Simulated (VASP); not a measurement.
# Ba2CaMoO6 (Fm-3m) in VASP: a series of runs

Ba2CaMoO6 is run at these levels: r2SCAN; tasks: single point.

Program: VASP 6.6.1. These are calculated values, not measurements. Logs are shortened: lines on timing, memory, paths and dates and some standing lists are left out, and cuts for length are marked.

**1. The cell of the first run**

The structure is cubic, space group Fm-3m (No. 225). Conventional cell: a = 8.391 Å, b = 8.391 Å, c = 8.391 Å, α = 90.00°, β = 90.00°, γ = 90.00°. Within 3.9 Å of Ba (site symmetry -43m) lie 12 O at 2.97 Å and 4 Ca at 3.63 Å and 4 Mo at 3.63 Å. Within 3.0 Å of Ca (site symmetry m-3m) lie 6 O at 2.28 Å. Mo (site symmetry m-3m) has 6 O at 1.92 Å within 2.5 Å. O (site symmetry 4mm) has 1 Mo at 1.92 Å and 1 Ca at 2.28 Å within 2.5 Å.

**2. Single point, r2SCAN**

File POSCAR:

```
Ba2CaMoO6
1.0
    0.0000000000      4.1952671100      4.1952671100
    4.1952671100      0.0000000000      4.1952671100
    4.1952671100      4.1952671100      0.0000000000
Ba Ca Mo O
2 1 1 6
Direct
    0.2500000000      0.2500000000      0.2500000000
    0.7500000000      0.7500000000      0.7500000000
    0.0000000000      0.0000000000      0.0000000000
    0.5000000000      0.5000000000      0.5000000000
    0.7287911800      0.2712088200      0.2712088200
    0.2712088200      0.7287911800      0.2712088200
    0.2712088200      0.7287911800      0.7287911800
    0.7287911800      0.2712088200      0.7287911800
    0.2712088200      0.2712088200      0.7287911800
    0.7287911800      0.7287911800      0.2712088200
```

File INCAR.step1:

```
SYSTEM = Ba2CaMoO6
PREC = Accurate ; ENCUT = 520
ISMEAR = -1 ; SIGMA = 0.02
LREAL = .False. ; LASPH = .True.
NELM = 100 ; NBANDS = 51
GGA = PE ; ALGO = Normal
EDIFF = 1E-4 ; LWAVE = .True.
LCHARG = .False.
```

File INCAR.step2:

```
SYSTEM = Ba2CaMoO6
PREC = Accurate ; ENCUT = 520
EDIFF = 1E-6 ; ISMEAR = -1
SIGMA = 0.02 ; LREAL = .False.
LASPH = .True. ; NELM = 100
ALGO = Normal ; ISIF = 2
LWAVE = .False. ; LCHARG = .True.
METAGGA = R2SCAN ; LMIXTAU = .True.
LELF = .True. ; LVHAR = .True.
NBANDS = 51 ; ISTART = 1
```

File KPOINTS:

```
regular mesh
0
Gamma
  6 6 6
  0 0 0
```

Potentials or basis: VASP PAW PBE potentials, release 64 (Ba_sv, Ca_sv, Mo_sv, O).

Command:

```
cat potpaw_PBE.64/Ba_sv/POTCAR potpaw_PBE.64/Ca_sv/POTCAR potpaw_PBE.64/Mo_sv/POTCAR potpaw_PBE.64/O/POTCAR > POTCAR
cp INCAR.step1 INCAR
mpirun -np 1 vasp_std > vasp.out
cp INCAR.step2 INCAR
mpirun -np 1 vasp_std > vasp.out
```

OUTCAR:

```text
SYSTEM = Ba2CaMoO6
   PREC = Accurate
   ENCUT = 520
   EDIFF = 1E-6
   ISMEAR = -1
   LREAL = .False.
   LASPH = .True.
   NELM = 100
   ISIF = 2
   METAGGA = R2SCAN
   ISTART = 1

 ion  position               nearest neighbor table
   1  0.250  0.250  0.250-   9 2.97   7 2.97   8 2.97   9 2.97   7 2.97  10 2.97   8 2.97  10 2.97
                             6 2.97   5 2.97   6 2.97   5 2.97   4 3.63   3 3.63   3 3.63   4 3.63
   2  0.750  0.750  0.750-   6 2.97   9 2.97   5 2.97   9 2.97   5 2.97   6 2.97  10 2.97  10 2.97
                             8 2.97   7 2.97   8 2.97   7 2.97   3 3.63   4 3.63   4 3.63   4 3.63
   3  0.000  0.000  0.000-   5 2.28   6 2.28   7 2.28   8 2.28   9 2.28  10 2.28   2 3.63   2 3.63
                             1 3.63   2 3.63   2 3.63   1 3.63   1 3.63   1 3.63
   4  0.500  0.500  0.500-   5 1.92   6 1.92   7 1.92   8 1.92   9 1.92  10 1.92   1 3.63   1 3.63
                             1 3.63   2 3.63   1 3.63   2 3.63   2 3.63   2 3.63
   5  0.729  0.271  0.271-   4 1.92   3 2.28   2 2.97   2 2.97   1 2.97   1 2.97
   6  0.271  0.729  0.271-   4 1.92   3 2.28   2 2.97   2 2.97   1 2.97   1 2.97
   7  0.271  0.729  0.729-   4 1.92   3 2.28   1 2.97   1 2.97   2 2.97   2 2.97
   8  0.729  0.271  0.729-   4 1.92   3 2.28   1 2.97   1 2.97   2 2.97   2 2.97
   9  0.271  0.271  0.729-   4 1.92   3 2.28   1 2.97   1 2.97   2 2.97   2 2.97
  10  0.729  0.729  0.271-   4 1.92   3 2.28   2 2.97   1 2.97   1 2.97   2 2.97

  LATTYP: Found a face centered cubic cell.
 ALAT       =     8.3905342200

  Lattice vectors:

 A1 = (   0.0000000000,   4.1952671100,   4.1952671100)
 A2 = (   4.1952671100,   0.0000000000,   4.1952671100)
 A3 = (   4.1952671100,   4.1952671100,   0.0000000000)

Analysis of symmetry for initial positions (statically):
=====================================================================
 Subroutine PRICEL returns:
 Original cell was already a primitive cell.

 Routine SETGRP: Setting up the symmetry group for a
 face centered cubic supercell.

 Subroutine GETGRP returns: Found 48 space group operations
 (whereof 48 operations were pure point group operations)
 out of a pool of 48 trial point group operations.

The static configuration has the point symmetry O_h .

Analysis of symmetry for dynamics (positions and initial velocities):
=====================================================================
 Subroutine PRICEL returns:
 Original cell was already a primitive cell.

 Routine SETGRP: Setting up the symmetry group for a
 face centered cubic supercell.

 Subroutine GETGRP returns: Found 48 space group operations
 (whereof 48 operations were pure point group operations)
 out of a pool of 48 trial point group operations.

The dynamic configuration has the point symmetry O_h .

 Subroutine INISYM returns: Found 48 space group operations
 (whereof 48 operations are pure point group operations),
 and found     1 'primitive' translations

----------------------------------------------------------------------------------------

                                     Primitive cell

  volume of cell :     147.6756

  direct lattice vectors                    reciprocal lattice vectors
     0.000000000  4.195267110  4.195267110    -0.119181923  0.119181923  0.119181923
     4.195267110  0.000000000  4.195267110     0.119181923 -0.119181923  0.119181923
     4.195267110  4.195267110  0.000000000     0.119181923  0.119181923 -0.119181923

  length of vectors
     5.933003645  5.933003645  5.933003645     0.206429145  0.206429145  0.206429145

  position of ions in fractional coordinates (direct lattice)
     0.250000000  0.250000000  0.250000000
     0.750000000  0.750000000  0.750000000
     0.000000000  0.000000000  0.000000000
     0.500000000  0.500000000  0.500000000
     0.728791180  0.271208820  0.271208820
     0.271208820  0.728791180  0.271208820
     0.271208820  0.728791180  0.728791180
     0.728791180  0.271208820  0.728791180
     0.271208820  0.271208820  0.728791180
     0.728791180  0.728791180  0.271208820

  ion indices of the primitive-cell ions
   primitive index   ion index
                 1           1
                 2           2
                 3           3
                 4           4
                 5           5
                 6           6
                 7           7
                 8           8
                 9           9
                10          10

----------------------------------------------------------------------------------------

 KPOINTS: regular mesh

Automatic generation of k-mesh.
 Grid dimensions read from file:
 generate k-points for:    6    6    6

 Generating k-lattice:

  Cartesian coordinates                     Fractional coordinates (reciprocal lattice)
    -0.019863654  0.019863654  0.019863654     0.166666667  0.000000000  0.000000000
     0.019863654 -0.019863654  0.019863654     0.000000000  0.166666667  0.000000000
     0.019863654  0.019863654 -0.019863654     0.000000000  0.000000000  0.166666667

  Length of vectors
     0.034404858  0.034404858  0.034404858

  Shift w.r.t. Gamma in fractional coordinates (k-lattice)
     0.000000000  0.000000000  0.000000000

 Subroutine IBZKPT returns following result:
 ===========================================

 Found     16 irreducible k-points:

 Following reciprocal coordinates:
            Coordinates               Weight
  0.000000  0.000000  0.000000      1.000000
  0.166667  0.000000  0.000000      8.000000
  0.333333  0.000000  0.000000      8.000000
  0.500000  0.000000  0.000000      4.000000
  0.166667  0.166667  0.000000      6.000000
  0.333333  0.166667  0.000000     24.000000
[... 8 lines left out ...]
 -0.333333  0.333333  0.166667     24.000000
 -0.333333  0.500000  0.166667     12.000000
   k-points           NKPTS =     16   k-points in BZ     NKDIM =     16   number of bands    NBANDS=     51
   number of dos      NEDOS =    301   number of ions     NIONS =     10
   total plane-waves  NPLWV = 110592
   dimension x,y,z NGX =    48 NGY =   48 NGZ =   48
   dimension x,y,z NGXF=    96 NGYF=   96 NGZF=   96
   ions per type =               2   1   1   6
   NGX,Y,Z   is equivalent  to a cutoff of  13.45, 13.45, 13.45 a.u.
   NGXF,Y,Z  is equivalent  to a cutoff of  26.90, 26.90, 26.90 a.u.
 SYSTEM =  Ba2CaMoO6
   PREC   = accura    normal or accurate (medium, high low for compatibility)
   ISTART =      1    job   : 0-new  1-cont  2-samecut
   ICHARG =      0    charge: 1-file 2-atom 10-const
   ISPIN  =      1    spin polarized calculation?
   LNONCOLLINEAR =      F non collinear calculations
   LSORBIT =      F    spin-orbit coupling
   LASPH  =      T    aspherical Exc in radial PAW
   ENCUT  =  520.0 eV  38.22 Ry    6.18 a.u.  11.03 11.03 11.03*2*pi/ulx,y,z
   NELM   =    100;   NELMIN=  2; NELMDL=  0     # of ELM steps
   EDIFF  = 0.1E-05   stopping-criterion for ELM
   LREAL  =      F    real-space projection
   EDIFFG = 0.1E-04   stopping-criterion for IOM
   NSW    =      0    number of steps for IOM
   IBRION =     -1    ionic relax: 0-MD 1-quasi-New 2-CG
   NFREE  =      0    steps in history (QN), initial steepest desc. (CG)
   ISIF   =      2    stress and relaxation
   ISYM   =      2    0-nonsym 1-usesym 2-fastsym
   POTIM  = 0.5000    time-step for ionic-motion
   TEBEG  =    0.0;   TEEND  =   0.0 temperature during run
   PSTRESS=    0.0 pullay stress
   NELECT =      80.0000    total number of electrons
   NUPDOWN=      -1.0000    fix difference up-down
   EMIN   =  10.00;   EMAX   =-10.00  energy-range for DOS
   EFERMI =   0.00;   METHOD = LEGACY
   ISMEAR =    -1;   SIGMA  =   0.02  broadening in eV -4-tet -1-fermi 0-gaus
   EFERMI_NEDOS =   21; number of points for ismear=-14 and -15
   IALGO  =     38    algorithm
   IMIX   =      4    mixing-type and parameters
     AMIX     =   0.40;   BMIX     =  1.00
     AMIX_MAG =   1.60;   BMIX_MAG =  1.00
  volume/ion in A,a.u.               =      14.77        99.66
  Fermi-wavevector in a.u.,A,eV,Ry     =   1.334551  2.521936 24.232339  1.781027
  Thomas-Fermi vector in A             =   2.463324
   LORBIT       =      0    0 simple, 1 ext, 2 COOP (PROOUT), +10 PAW based schemes
   METAGGA = R2SCAN    functional components
   LHFCALC =     F    Hartree Fock is set to
   AEXX    =    0.0000 exact exchange contribution
   IVDW    =     0    specifies the selected vdW correction
   LEPSILON=     F    determine dielectric tensor
   LRPA    =     F    only Hartree local field effects (RPA)
 non-spin polarized calculation
  energy-cutoff  :      520.00
  volume of cell :      147.68
 maximum number of plane-waves:      3996
 NGX is ok and might be reduce to    48
   NGX = 23   NGY = 23   NGZ = 23

 number of electron      80.0000021 magnetization

 Free energy of the ion-electron system (eV)
  ---------------------------------------------------
  ext. energy  EPLUGINS =         0.00000000
  ---------------------------------------------------
  free energy    TOTEN  =      -151.21566214 eV

  energy without entropy =     -151.21566214  energy(sigma->0) =     -151.21566214

 E-fermi :   3.0861     XC(G=0): -11.1895

 val. band max:        2.5955294374   @ k =   0.0000   0.0000   0.0000
 cond. band min:       5.0815599331   @ k =   0.5000   0.5000   0.0000
 fundamental gap:      2.4860304958
 Fermi energy:         3.0860823374

 k-point     1 :       0.0000    0.0000    0.0000
  band No.  band energies     occupation
      1     -60.8712      2.00000
      2     -35.9606      2.00000
      3     -34.2341      2.00000
      4     -34.2341      2.00000
      5     -34.2341      2.00000
      6     -23.6440      2.00000
[... 43 lines left out ...]
     50       9.9783      0.00000
     51       9.9783      0.00000
[... 808 lines left out ...]
     50      10.4994      0.00000
     51      10.7662      0.00000

------------------------ aborting loop because EDIFF is reached ----------------------------------------

  FORCE on cell =-STRESS in cart. coord.  units (eV):
  Direction    XX          YY          ZZ          XY          YZ          ZX
  --------------------------------------------------------------------------------------
  -------------------------------------------------------------------------------------
  Total        1.3616479      1.3616479      1.3616479      0.0000000      0.0000000      0.0000000
  in kB       14.7729271     14.7729271     14.7729271      0.0000000      0.0000000      0.0000000
  external PRESSURE =      14.7729271 kB  Pullay stress =       0.0000000 kB

 VOLUME and BASIS-vectors are now :
 -----------------------------------------------------------------------------
  energy-cutoff  :      520.00
  volume of cell :      147.68
      direct lattice vectors                 reciprocal lattice vectors
     0.000000000  4.195267110  4.195267110    -0.119181923  0.119181923  0.119181923
     4.195267110  0.000000000  4.195267110     0.119181923 -0.119181923  0.119181923
     4.195267110  4.195267110  0.000000000     0.119181923  0.119181923 -0.119181923

 POSITION                                       TOTAL-FORCE (eV/Angst)
 -----------------------------------------------------------------------------------
      2.09763      2.09763      2.09763         0.000000     -0.000000      0.000000
      6.29290      6.29290      6.29290         0.000000     -0.000000      0.000000
      0.00000      0.00000      0.00000         0.000000     -0.000000      0.000000
      4.19527      4.19527      4.19527         0.000000     -0.000000      0.000000
      2.27559      4.19527      4.19527        -0.030548     -0.000000      0.000000
      4.19527      2.27559      4.19527         0.000000     -0.030548      0.000000
      6.11495      4.19527      4.19527         0.030548     -0.000000      0.000000
      4.19527      6.11495      4.19527         0.000000      0.030548      0.000000
      4.19527      4.19527      2.27559         0.000000     -0.000000     -0.030548
      4.19527      4.19527      6.11495         0.000000     -0.000000      0.030548
 -----------------------------------------------------------------------------------
    total drift:                               -0.000000     -0.000000      0.000000

  FREE ENERGIE OF THE ION-ELECTRON SYSTEM (eV)
  ---------------------------------------------------
  free  energy   TOTEN  =      -151.2156621374 eV

  energy  without entropy=     -151.2156621373  energy(sigma->0) =     -151.21566214
```

It took 7.3 min on 1 thread of Intel Xeon 6975P-C (Granite Rapids), shared host; peak memory 0.43 GiB.

Results:

| Item | Value |
| --- | --- |
| Free energy | -151.2157 eV |
| Pressure | 1.5 GPa |
| Largest force | 0.031 eV/Å |
| Band gap on the k mesh | 2.49 eV (least direct gap 2.56 eV) |

Forces in eV/Å, atoms in the order of the input:
```
Ba   0.000  0.000  0.000
Ba   0.000  0.000  0.000
Ca   0.000  0.000  0.000
Mo   0.000  0.000  0.000
O   -0.031  0.000  0.000
O    0.000 -0.031  0.000
O    0.031  0.000  0.000
O    0.000  0.031  0.000
O    0.000  0.000 -0.031
O    0.000  0.000  0.031
```

Caveat: the PAW data sets were made with another functional, which shifts forces and pressure a little; spin-orbit coupling is left out, which moves the levels of the heavy elements. r2SCAN opens gaps a little over a GGA but as a rule still falls short of measured ones.

**3. Single point, r2SCAN**

This run uses another cell than the first one, of 15.06 Å³/atom.

File POSCAR:

```
Ba2CaMoO6
1.0
    0.0000000000      4.2230511500      4.2230511500
    4.2230511500      0.0000000000      4.2230511500
    4.2230511500      4.2230511500      0.0000000000
Ba Ca Mo O
2 1 1 6
Direct
    0.2500000000      0.2500000000      0.2500000000
    0.7500000000      0.7500000000      0.7500000000
    0.0000000000      0.0000000000      0.0000000000
    0.5000000000      0.5000000000      0.5000000000
    0.7280143540      0.2719856460      0.2719856460
    0.2719856460      0.7280143540      0.2719856460
    0.2719856460      0.7280143540      0.7280143540
    0.7280143540      0.2719856460      0.7280143540
    0.2719856460      0.2719856460      0.7280143540
    0.7280143540      0.7280143540      0.2719856460
```

File INCAR.step1:

```
ALGO     = Normal         # electronic algorithm
EDIFF    = 1E-4           # SCF threshold, eV
ENCUT    = 520            # plane-wave cutoff, eV
GGA      = PE             # functional
ISMEAR   = -1             # smearing method
LASPH    = True           # aspherical terms in the spheres
LCHARG   = False          # write CHGCAR
LREAL    = False          # projectors in reciprocal space
LWAVE    = True           # write WAVECAR
NBANDS   = 51             # bands
NELM     = 80             # most SCF steps
PREC     = Accurate       # precision mode
SIGMA    = 0.02           # smearing width, eV
```

File INCAR.step2:

```
ALGO     = Normal         # electronic algorithm
EDIFF    = 1E-7           # SCF threshold, eV
ENCUT    = 520            # plane-wave cutoff, eV
ISIF     = 2              # what is computed and relaxed
ISMEAR   = -1             # smearing method
ISTART   = 1            
LASPH    = True           # aspherical terms in the spheres
LCHARG   = False          # write CHGCAR
LMIXTAU  = True         
LREAL    = False          # projectors in reciprocal space
LWAVE    = False          # write WAVECAR
METAGGA  = R2SCAN         # meta-GGA
NBANDS   = 51             # bands
NELM     = 80             # most SCF steps
PREC     = Accurate       # precision mode
SIGMA    = 0.02           # smearing width, eV
```

File KPOINTS:

```
k-points
0
Gamma
  6 6 6
```

Potentials or basis: VASP PAW PBE potentials, release 64 (Ba_sv, Ca_sv, Mo_sv, O).

Command:

```
cat potpaw_PBE.64/Ba_sv/POTCAR potpaw_PBE.64/Ca_sv/POTCAR potpaw_PBE.64/Mo_sv/POTCAR potpaw_PBE.64/O/POTCAR > POTCAR
cp INCAR.step1 INCAR
mpirun -np 1 vasp_std > vasp.out
cp INCAR.step2 INCAR
mpirun -np 1 vasp_std > vasp.out
```

Wall time 7.5 min (1 thread of Intel Xeon 6975P-C (Granite Rapids), shared host); peak memory 0.43 GiB.

It converged, with:

- Free energy: -151.2219 eV
- Pressure: -1.0 GPa
- Largest force: 0.037 eV/Å
- Band gap on the k mesh: 2.46 eV (least direct gap 2.53 eV)

Forces in eV/Å, atoms in the order of the input:
```
Ba   0.000  0.000  0.000
Ba   0.000  0.000  0.000
Ca   0.000  0.000  0.000
Mo   0.000  0.000  0.000
O   -0.037  0.000  0.000
O    0.000 -0.037  0.000
O    0.037  0.000  0.000
O    0.000  0.037  0.000
O    0.000  0.000 -0.037
O    0.000  0.000  0.037
```

Levels at points of the mesh, in eV from the valence-band top:
| k point | band 38 | band 39 | band 40 | band 41 | band 42 | band 43 |
| --- | --- | --- | --- | --- | --- | --- |
| (0.00, 0.00, 0.00) | 0.00 | 0.00 | 0.00 | 2.81 | 2.81 | 2.81 |
| (0.50, 0.00, 0.00) | -0.47 | -0.47 | -0.29 | 3.08 | 3.18 | 3.18 |
| (0.50, 0.50, 0.00) | -0.60 | -0.60 | -0.07 | 2.46 | 3.52 | 3.52 |

Caveat: the PAW data sets were made with another functional, which shifts forces and pressure a little; spin-orbit coupling is left out, which moves the levels of the heavy elements. r2SCAN opens gaps a little over a GGA but as a rule still falls short of measured ones.

[end of part 1 of 2]
